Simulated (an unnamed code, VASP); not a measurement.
# BaZrO3 in two plane-wave programs

One calculation is typed for both programs; each brings its own data sets. How far apart do they land? The cell is taken from a series of runs on this material, whose earlier steps may have relaxed, scaled, displaced or heated it; both programs get it as it stands.

Method: plane waves, with VASP 6.6.1 beside it; PBE0, in the unnamed code.

## 1. Set-up

It takes space group Pm-3m (No. 221, cubic). The conventional cell has a = 4.191 Å, b = 4.191 Å, c = 4.191 Å, α = 90.00°, β = 90.00°, γ = 90.00°. Ba has 12 O at 2.96 Å nearest. Zr has 6 O at 2.10 Å nearest. O has 2 Zr at 2.10 Å and 4 Ba at 2.96 Å nearest. Farther neighbours and most contacts between anions are not listed.

As a file:

```xyz
5
Lattice="4.1913 0.0000 0.0000 0.0000 4.1913 0.0000 0.0000 0.0000 4.1913" Properties=species:S:1:pos:R:3 pbc="T T T"
Ba    0.0000    0.0000    0.0000
Zr    2.0957    2.0957    2.0957
O     0.0000    2.0957    2.0957
O     2.0957    0.0000    2.0957
O     2.0957    2.0957    0.0000
```

## 2. VASP: single point, PBE0

With cell and atoms fixed, the geometry can't cause a difference; cores, projectors, grids and the points listed under the comparison can.

Lines of VASP's logs that name or quote its potential files are left out.

The run reads the wave functions of an earlier VASP run, which isn't shown here.

File INCAR:

```
SYSTEM = BaZrO3
PREC = Accurate
ENCUT = 520
EDIFF = 1E-06
NELM = 100
ISMEAR = 0
SIGMA = 0.01
LREAL = .FALSE.
ALGO = Normal
LHFCALC = .TRUE.
AEXX = 0.25
GGA = PE
LASPH = .TRUE.
NBANDS = 26
PRECFOCK = Fast
LORBIT = 11
LWAVE = .FALSE.
LCHARG = .FALSE.
KPAR = 8
ISIF = 2
```

File POSCAR:

```
BaZrO3
1.0
    4.1913400000      0.0000000000      0.0000000000
    0.0000000000      4.1913400000      0.0000000000
    0.0000000000      0.0000000000      4.1913400000
Ba Zr O
1 1 3
Direct
    0.0000000000      0.0000000000      0.0000000000
    0.5000000000      0.5000000000      0.5000000000
    0.0000000000      0.5000000000      0.5000000000
    0.5000000000      0.0000000000      0.5000000000
    0.5000000000      0.5000000000      0.0000000000
```

File KPOINTS:

```
Automatic mesh
0
Gamma
4 4 4
0 0 0
```

Potentials, in the order of the species: Ba_sv, Zr_sv and O (PBE family, release 64).

Launch:

```sh
$ mpirun -np 8 vasp_std
```

Numbers of over 12 decimals in the logs are rounded to 6 here.

The log of the run:

```text
[banner, memory and clock lines left out]
running    8 mpi-ranks, on    1 nodes
 distrk:  each k-point on    1 cores,    8 groups
 distr:  one band on    1 cores,    1 groups

 POSCAR found type information on POSCAR BaZrO
 POSCAR found :  3 types and       5 ions
|                                                                             |
|           W    W    AA    RRRRR   N    N  II  N    N   GGGG   !!!           |
|           W    W   A  A   R    R  NN   N  II  NN   N  G    G  !!!           |
|           W    W  A    A  R    R  N N  N  II  N N  N  G       !!!           |
|           W WW W  AAAAAA  RRRRR   N  N N  II  N  N N  G  GGG   !            |
|           WW  WW  A    A  R   R   N   NN  II  N   NN  G    G                |
|           W    W  A    A  R    R  N    N  II  N    N   GGGG   !!!           |
|                                                                             |
|     For optimal performance we recommend to set                             |
|       NCORE = 2 up to number-of-cores-per-socket                            |
|     NCORE specifies how many cores store one orbital (NPAR=cpu/NCORE).      |
|     This setting can greatly improve the performance of VASP for DFT.       |
|     The default, NCORE=1 might be grossly inefficient on modern             |
|     multi-core architectures or massively parallel machines. Do your        |
|     Unfortunately you need to use the default for GW and RPA                |
|     calculations (for HF NCORE is supported but not extensively tested      |
|     yet).                                                                   |
|                                                                             |

 LDA part: xc-table for (Slater+PW92), standard interpolation
 found WAVECAR, reading the header
 POSCAR, INCAR and KPOINTS ok, starting setup
 FFT: planning ... GRIDC
 FFT: planning ... GRID_SOFT
 FFT: planning ... GRID
 reading WAVECAR
 the WAVECAR file was read successfully
 initial charge from wavefunction
 entering main loop
       N       E                     dE             d eps       ncg     rms          rms(c)
DAV:   1    -0.525878570123E+02   -0.52588E+02   -0.11965E+00   548   0.843E+00    0.284E+00
DAV:   2    -0.525819236625E+02    0.59333E-02   -0.84835E-02   652   0.245E+00    0.190E+00
DAV:   3    -0.525723434525E+02    0.95802E-02   -0.31560E-02   570   0.129E+00    0.964E-01
DAV:   4    -0.525718270966E+02    0.51636E-03   -0.50452E-03   720   0.450E-01    0.482E-01
DAV:   5    -0.525712427959E+02    0.58430E-03   -0.13953E-03   622   0.237E-01    0.240E-01
DAV:   6    -0.525711730561E+02    0.69740E-04   -0.28268E-04   576   0.110E-01    0.127E-01
DAV:   7    -0.525711390813E+02    0.33975E-04   -0.23926E-05   618   0.385E-02    0.709E-02
DAV:   8    -0.525711300556E+02    0.90257E-05   -0.15534E-05   676   0.253E-02    0.407E-02
DAV:   9    -0.525711282219E+02    0.18336E-05   -0.32397E-06   592   0.142E-02    0.237E-02
DAV:  10    -0.525711277456E+02    0.47630E-06   -0.98019E-07   352   0.917E-03
   1 F= -.52571128E+02 E0= -.52571128E+02  d E =-.546573E-56
```

OUTCAR, selected parts (step 2):

```text
ion  position               nearest neighbor table
   1  0.000  0.000  0.000-   3 2.96   4 2.96   5 2.96   3 2.96   4 2.96   3 2.96   5 2.96   3 2.96
                             4 2.96   5 2.96   4 2.96   5 2.96   2 3.63   2 3.63   2 3.63   2 3.63
   2  0.500  0.500  0.500-   3 2.10   4 2.10   5 2.10   5 2.10   4 2.10   3 2.10   1 3.63   1 3.63
                             1 3.63   1 3.63   1 3.63   1 3.63   1 3.63   1 3.63
   3  0.000  0.500  0.500-   2 2.10   2 2.10   1 2.96   1 2.96   1 2.96   1 2.96
   4  0.500  0.000  0.500-   2 2.10   2 2.10   1 2.96   1 2.96   1 2.96   1 2.96
   5  0.500  0.500  0.000-   2 2.10   2 2.10   1 2.96   1 2.96   1 2.96   1 2.96

  LATTYP: Found a simple cubic cell.
 ALAT       =     4.1913400000

 Subroutine GETGRP returns: Found 48 space group operations
 (whereof 48 operations were pure point group operations)

The static configuration has the point symmetry O_h .

 Found     10 irreducible k-points:

   k-points           NKPTS =     10   k-points in BZ     NKDIM =     64   number of bands    NBANDS=     26

   dimension x,y,z NGX =    32 NGY =   32 NGZ =   32
   dimension x,y,z NGXF=    64 NGYF=   64 NGZF=   64

   ENCUT  =  520.0 eV  38.22 Ry    6.18 a.u.   7.79  7.79  7.79*2*pi/ulx,y,z

   NELECT =      40.0000    total number of electrons

 k-points in reciprocal lattice and weights: Automatic mesh
   0.00000000  0.00000000  0.00000000       0.016
   0.25000000  0.00000000  0.00000000       0.094
   0.50000000  0.00000000  0.00000000       0.047
   0.25000000  0.25000000  0.00000000       0.188
   0.50000000  0.25000000  0.00000000       0.188
   0.50000000  0.50000000  0.00000000       0.047
   0.25000000  0.25000000  0.25000000       0.125
   0.50000000  0.25000000  0.25000000       0.188
   0.50000000  0.50000000  0.25000000       0.094
   0.50000000  0.50000000  0.50000000       0.016

  exchange ACFDT corr.  =         0.00000000  see jH, gK, PRB 81, 115126

 average (electrostatic) potential at core
       1 -29.7095       2 -73.0947       3 -62.6034       4 -62.6034       5 -62.6034

 E-fermi :   2.4653

 k-point     1 :       0.0000    0.0000    0.0000
  band No.  band energies     occupation
    ...
     16       1.2882      2.00000
     17       1.2882      2.00000
     18       2.0682      2.00000
     19       2.0682      2.00000
     20       2.0682      2.00000
     21       7.7906      0.00000
     22       7.7906      0.00000
     23       7.7906      0.00000
     24       9.2455      0.00000
     25       9.2455      0.00000
    ...

 k-point     2 :       0.2500    0.0000    0.0000
  band No.  band energies     occupation
    ...
     16       0.8386      2.00000
     17       0.9112      2.00000
     18       0.9769      2.00000
     19       1.8959      2.00000
     20       1.8959      2.00000
     21       8.0117      0.00000
     22       9.0711      0.00000
     23       9.0711      0.00000
     24      10.1585      0.00000
     25      10.2305      0.00000
    ...

 k-point     3 :       0.5000    0.0000    0.0000
  band No.  band energies     occupation
    ...
     16       0.5218      2.00000
     17       0.5218      2.00000
     18       0.5829      2.00000
     19       1.7893      2.00000
     20       1.7893      2.00000
     21       8.2817      0.00000
     22      10.5478      0.00000
     23      10.5478      0.00000
     24      11.1512      0.00000
     25      11.4214      0.00000
    ...

  Total        0.4861907      0.4861907      0.4861907     -0.0000000     -0.0000000     -0.0000000
  in kB       10.5793405     10.5793405     10.5793405     -0.0000000     -0.0000000     -0.0000000
  external PRESSURE =      10.5793405 kB  Pullay stress =       0.0000000 kB

  energy-cutoff  :      520.00
  volume of cell :       73.63
      direct lattice vectors                 reciprocal lattice vectors
     4.191340000  0.000000000  0.000000000     0.238587182  0.000000000  0.000000000
     0.000000000  4.191340000  0.000000000     0.000000000  0.238587182  0.000000000
     0.000000000  0.000000000  4.191340000     0.000000000  0.000000000  0.238587182

 POSITION                                       TOTAL-FORCE (eV/Angst)
 -----------------------------------------------------------------------------------
      0.00000      0.00000      0.00000         0.000000      0.000000      0.000000
      2.09567      2.09567      2.09567         0.000000      0.000000      0.000000
      0.00000      2.09567      2.09567         0.000000      0.000000      0.000000
      2.09567      0.00000      2.09567         0.000000      0.000000      0.000000
      2.09567      2.09567      0.00000         0.000000      0.000000      0.000000
 -----------------------------------------------------------------------------------
    total drift:                                0.000000     -0.000000      0.000000

  FREE ENERGIE OF THE ION-ELECTRON SYSTEM (eV)
  ---------------------------------------------------
  free  energy   TOTEN  =       -52.5711277456 eV

  energy  without entropy=      -52.5711277456  energy(sigma->0) =      -52.57112775

 total charge
# of ion       s       p       d       tot
------------------------------------------
    1        1.998   5.638   0.234   7.870
    2        2.196   6.093   1.319   9.608
    3        1.565   3.523   0.000   5.087
    4        1.565   3.523   0.000   5.087
    5        1.565   3.523   0.000   5.087
--------------------------------------------------
tot          8.888  22.299   1.554  32.741

[... 3 further parts left out ...]
```

Harder data sets than Ba_sv exist (the GW ones), and pressures, volumes and forces can shift noticeably with them.

(Part 1 of 2 ends here.)

[Lines on the potential files, build, host, timing and source positions are cut from VASP's logs without a mark.]

[Logs are printed without paths, hosts, clocks, repeated set-up lines and the standing remarks that a program may print on its own settings, such as how far it seeks lower states.]

[Hosts, paths, dates, database ids (printed as entryN), source tags and the programs' standing remarks are cut or masked in the printed files.]

[VASP runs that did not converge can be left out without a line of their own.]
